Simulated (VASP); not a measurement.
# LaP (Fm-3m) in VASP: further runs, part 2 of 2

VASP 6.6.1. The steps go on from the part before.

### Step 5. Relaxation of cell and atoms, PBEsol

This run uses another cell than the first one, of 27.34 Å³/atom.

File INCAR:

```
SYSTEM = LaP
PREC = Accurate ; ENCUT = 600
EDIFF = 1E-6 ; ISMEAR = -1
SIGMA = 0.08 ; LREAL = .FALSE.
LASPH = .TRUE. ; NELM = 100
ALGO = Normal ; ISIF = 3
LWAVE = .FALSE. ; LCHARG = .FALSE.
GGA = PS ; IBRION = 2
NSW = 100 ; EDIFFG = -0.002
```

File KPOINTS:

```
regular mesh
0
G
  14 14 14
  0 0 0
```

File POSCAR:

```
LaP
1.0
    0.0000000000      3.0125000000      3.0125000000
    3.0125000000      0.0000000000      3.0125000000
    3.0125000000      3.0125000000      0.0000000000
La P
1 1
Direct
    0.0000000000      0.0000000000      0.0000000000
    0.5000000000      0.5000000000      0.5000000000
```

Potentials or basis: VASP PAW PBE potentials, release 64 (La, P).

Started as:

```sh
$ cat potpaw_PBE.64/La/POTCAR potpaw_PBE.64/P/POTCAR > POTCAR
$ mpirun -np 1 vasp_std > vasp.out
```

OUTCAR:

```text
SYSTEM = LaP
   PREC = Accurate
   ENCUT = 600
   EDIFF = 1E-6
   ISMEAR = -1
   LREAL = .FALSE.
   LASPH = .TRUE.
   NELM = 100
   ISIF = 3
   GGA = PS
   IBRION = 2
   NSW = 100
   EDIFFG = -0.002

 ion  position               nearest neighbor table
   1  0.000  0.000  0.000-   2 3.01   2 3.01   2 3.01   2 3.01   2 3.01   2 3.01
   2  0.500  0.500  0.500-   1 3.01   1 3.01   1 3.01   1 3.01   1 3.01   1 3.01

  LATTYP: Found a face centered cubic cell.
 ALAT       =     6.0250000000

  Lattice vectors:

 A1 = (   0.0000000000,   3.0125000000,   3.0125000000)
 A2 = (   3.0125000000,   0.0000000000,   3.0125000000)
 A3 = (   3.0125000000,   3.0125000000,   0.0000000000)

Analysis of symmetry for initial positions (statically):
=====================================================================
 Subroutine PRICEL returns:
 Original cell was already a primitive cell.

 Routine SETGRP: Setting up the symmetry group for a
 face centered cubic supercell.

 Subroutine GETGRP returns: Found 48 space group operations
 (whereof 48 operations were pure point group operations)
 out of a pool of 48 trial point group operations.

The static configuration has the point symmetry O_h .

Analysis of symmetry for dynamics (positions and initial velocities):
=====================================================================
 Subroutine PRICEL returns:
 Original cell was already a primitive cell.

 Routine SETGRP: Setting up the symmetry group for a
 face centered cubic supercell.

 Subroutine GETGRP returns: Found 48 space group operations
 (whereof 48 operations were pure point group operations)
 out of a pool of 48 trial point group operations.

The dynamic configuration has the point symmetry O_h .

 Subroutine INISYM returns: Found 48 space group operations
 (whereof 48 operations are pure point group operations),
 and found     1 'primitive' translations

----------------------------------------------------------------------------------------

                                     Primitive cell

  volume of cell :      54.6778

  direct lattice vectors                    reciprocal lattice vectors
     0.000000000  3.012500000  3.012500000    -0.165975104  0.165975104  0.165975104
     3.012500000  0.000000000  3.012500000     0.165975104 -0.165975104  0.165975104
     3.012500000  3.012500000  0.000000000     0.165975104  0.165975104 -0.165975104

  length of vectors
     4.260318357  4.260318357  4.260318357     0.287477312  0.287477312  0.287477312

  position of ions in fractional coordinates (direct lattice)
     0.000000000  0.000000000  0.000000000
     0.500000000  0.500000000  0.500000000

  ion indices of the primitive-cell ions
   primitive index   ion index
                 1           1
                 2           2

----------------------------------------------------------------------------------------

 KPOINTS: regular mesh

Automatic generation of k-mesh.
 Grid dimensions read from file:
 generate k-points for:   14   14   14

 Generating k-lattice:

  Cartesian coordinates                     Fractional coordinates (reciprocal lattice)
    -0.011855365  0.011855365  0.011855365     0.071428571  0.000000000  0.000000000
     0.011855365 -0.011855365  0.011855365     0.000000000  0.071428571  0.000000000
[... 43 lines left out ...]
   dimension x,y,z NGX =    36 NGY =   36 NGZ =   36
   dimension x,y,z NGXF=    72 NGYF=   72 NGZF=   72
   ions per type =               1   1
   NGX,Y,Z   is equivalent  to a cutoff of  14.05, 14.05, 14.05 a.u.
   NGXF,Y,Z  is equivalent  to a cutoff of  28.10, 28.10, 28.10 a.u.
 SYSTEM =  LaP
   PREC   = accura    normal or accurate (medium, high low for compatibility)
   ISTART =      0    job   : 0-new  1-cont  2-samecut
   ICHARG =      2    charge: 1-file 2-atom 10-const
   ISPIN  =      1    spin polarized calculation?
   LNONCOLLINEAR =      F non collinear calculations
   LSORBIT =      F    spin-orbit coupling
   LASPH  =      T    aspherical Exc in radial PAW
   ENCUT  =  600.0 eV  44.10 Ry    6.64 a.u.   8.51  8.51  8.51*2*pi/ulx,y,z
   NELM   =    100;   NELMIN=  2; NELMDL= -5     # of ELM steps
   EDIFF  = 0.1E-05   stopping-criterion for ELM
   LREAL  =      F    real-space projection
   EDIFFG = -.2E-02   stopping-criterion for IOM
   NSW    =    100    number of steps for IOM
   IBRION =      2    ionic relax: 0-MD 1-quasi-New 2-CG
   NFREE  =      1    steps in history (QN), initial steepest desc. (CG)
   ISIF   =      3    stress and relaxation
   ISYM   =      2    0-nonsym 1-usesym 2-fastsym
   POTIM  = 0.5000    time-step for ionic-motion
   TEBEG  =    0.0;   TEEND  =   0.0 temperature during run
   PSTRESS=    0.0 pullay stress
   NELECT =      16.0000    total number of electrons
   NUPDOWN=      -1.0000    fix difference up-down
   EMIN   =  10.00;   EMAX   =-10.00  energy-range for DOS
   EFERMI =   0.00;   METHOD = LEGACY
   ISMEAR =    -1;   SIGMA  =   0.08  broadening in eV -4-tet -1-fermi 0-gaus
   EFERMI_NEDOS =   21; number of points for ismear=-14 and -15
   IALGO  =     38    algorithm
   IMIX   =      4    mixing-type and parameters
     AMIX     =   0.40;   BMIX     =  1.00
     AMIX_MAG =   1.60;   BMIX_MAG =  1.00
  volume/ion in A,a.u.               =      27.34       184.49
  Fermi-wavevector in a.u.,A,eV,Ry     =   1.086870  2.053887 16.072390  1.181287
  Thomas-Fermi vector in A             =   2.223017
   LORBIT       =      0    0 simple, 1 ext, 2 COOP (PROOUT), +10 PAW based schemes
   GGA     = PS    functional components
   LHFCALC =     F    Hartree Fock is set to
   AEXX    =    0.0000 exact exchange contribution
   IVDW    =     0    specifies the selected vdW correction
   LEPSILON=     F    determine dielectric tensor
   LRPA    =     F    only Hartree local field effects (RPA)
 conjugate gradient relaxation of ions
 non-spin polarized calculation
  energy-cutoff  :      600.00
  volume of cell :       54.68
 maximum number of plane-waves:      1850
 NGX is ok and might be reduce to    36
   NGX = 17   NGY = 17   NGZ = 17

--------------------------------------- Ionic step        1  -------------------------------------------

 number of electron      16.0000001 magnetization

 Free energy of the ion-electron system (eV)
  ---------------------------------------------------
  ext. energy  EPLUGINS =         0.00000000
  ---------------------------------------------------
  free energy    TOTEN  =       -14.22283490 eV

  energy without entropy =      -14.21813743  energy(sigma->0) =      -14.22048616

------------------------ aborting loop because EDIFF is reached ----------------------------------------

  FORCE on cell =-STRESS in cart. coord.  units (eV):
  Direction    XX          YY          ZZ          XY          YZ          ZX
  --------------------------------------------------------------------------------------
  -------------------------------------------------------------------------------------
  Total       -0.6097328     -0.6097328     -0.6097328      0.0000000      0.0000000     -0.0000000
  in kB      -17.8664784    -17.8664784    -17.8664784      0.0000000      0.0000000     -0.0000000
  external PRESSURE =     -17.8664784 kB  Pullay stress =       0.0000000 kB
[... 23 lines left out ...]
--------------------------------------- Ionic step        2  -------------------------------------------

 number of electron      15.9999999 magnetization

 E-fermi :   6.8346     XC(G=0): -10.0412

 val. band max:        6.7938700962   @ k =   0.0714   0.0714   0.0000
 cond. band min:       6.8876792127   @ k =   0.0000   0.0000   0.0000
 fundamental gap:      0.0938091165
 Fermi energy:         6.8346173193

 k-point     1 :       0.0000    0.0000    0.0000
  band No.  band energies     occupation
      1     -24.7804      2.00000
      2      -8.3017      2.00000
      3      -8.3017      2.00000
      4      -8.3017      2.00000
      5      -2.4835      2.00000
      6       6.8877      0.68001
      7       6.8877      0.68001
      8       6.8877      0.68001
      9       8.4976      0.00000
     10       8.4976      0.00000
     11       8.4976      0.00000
     12       9.4292      0.00000
[... 380 lines left out ...]
--------------------------------------- Ionic step        3  -------------------------------------------

 number of electron      16.0000000 magnetization

 Free energy of the ion-electron system (eV)
  ---------------------------------------------------
  ext. energy  EPLUGINS =         0.00000000
  ---------------------------------------------------
  free energy    TOTEN  =       -14.23025878 eV

  energy without entropy =      -14.22521375  energy(sigma->0) =      -14.22773627

 E-fermi :   6.6481     XC(G=0):  -9.9536

 val. band max:        6.6077363637   @ k =   0.3571   0.3571   0.0000
 cond. band min:       6.6931760307   @ k =   0.0000   0.0000   0.0000
 fundamental gap:      0.0854396670
 Fermi energy:         6.6480564996

 k-point     1 :       0.0000    0.0000    0.0000
  band No.  band energies     occupation
      1     -25.0478      2.00000
      2      -8.5706      2.00000
      3      -8.5706      2.00000
      4      -8.5706      2.00000
      5      -2.6327      2.00000
      6       6.6932      0.72525
      7       6.6932      0.72525
      8       6.6932      0.72525
      9       8.3117      0.00000
     10       8.3117      0.00000
     11       8.3117      0.00000
     12       9.2171      0.00000
[... 374 lines left out ...]
  FREE ENERGIE OF THE ION-ELECTRON SYSTEM (eV)
  ---------------------------------------------------
  free  energy   TOTEN  =       -14.2302587836 eV

  energy  without entropy=      -14.2252137534  energy(sigma->0) =      -14.22773627

 reached required accuracy - stopping structural energy minimisation
```

Wall time 6.7 min (1 thread of Intel Xeon 8259CL, shared host); peak memory 0.31 GiB.

What came out:

* Free energy: -14.2303 eV
* Relaxed volume: 26.69 Å³/atom
* Relaxed cell: a = 4.226 Å, b = 4.226 Å, c = 4.226 Å, α = 60.00°, β = 60.00°, γ = 60.00°
* Space group after relaxing (to 0.1 Å): Fm-3m (No. 225)
* Energy gained by relaxing: 3.7 meV/atom
* Ionic steps: 3
* Pressure after relaxing: 0.0 GPa
* Band gap on the k mesh: zero (bands 8 and 9 overlap by 0.23 eV)

The path:
```tsv
step	energy change (eV)	largest force (eV/Å)	pressure (GPa)	volume (Å³)
1	0.0000	0.0000	-1.79	54.68
2	-0.0020	0.0000	1.64	52.30
3	-0.0074	0.0000	0.00	53.38
```

Final structure:
```
La P
1.0
     0.00000    2.98844    2.98844
     2.98844    0.00000    2.98844
     2.98844    2.98844    0.00000
La P
1 1
Direct
  0.00000 0.00000 0.00000
  0.50000 0.50000 0.50000
```

Caveat: the PAW data sets were made with another functional, which shifts forces and pressure a little; spin-orbit coupling is left out, which moves the levels of the heavy elements.

### Step 6. Overview

```csv
cell,gap on the mesh (eV),pressure (GPa)
"relaxed to 7 GPa from a = 4.227 Å, angles 60.0°, 2 atoms",none,7.0
"relaxed to 10 GPa from a = 4.227 Å, angles 60.0°, 2 atoms",none,10.0
"relaxed to 15 GPa from a = 4.227 Å, angles 60.0°, 2 atoms",none,15.0
"relaxed from a = 4.260 Å, angles 60.0°, 2 atoms",none,0.0
```

Alike in all rows: task relaxation of cell and atoms; level PBEsol; potentials or basis VASP PAW PBE potentials, release 64 (La, P); no spin polarisation; k mesh 14 × 14 × 14; cutoff (eV) 600; smearing fermi-dirac 0.08 eV.

Caveats: the PAW data sets were made with another functional, which shifts forces and pressure a little; spin-orbit coupling is left out, which moves the levels of the heavy elements; the cell is relaxed towards a set pressure, so the run minimises the enthalpy, not the energy (at least some runs).

Total energies depend on the potentials used, so only differences within one code and one set of settings carry meaning.
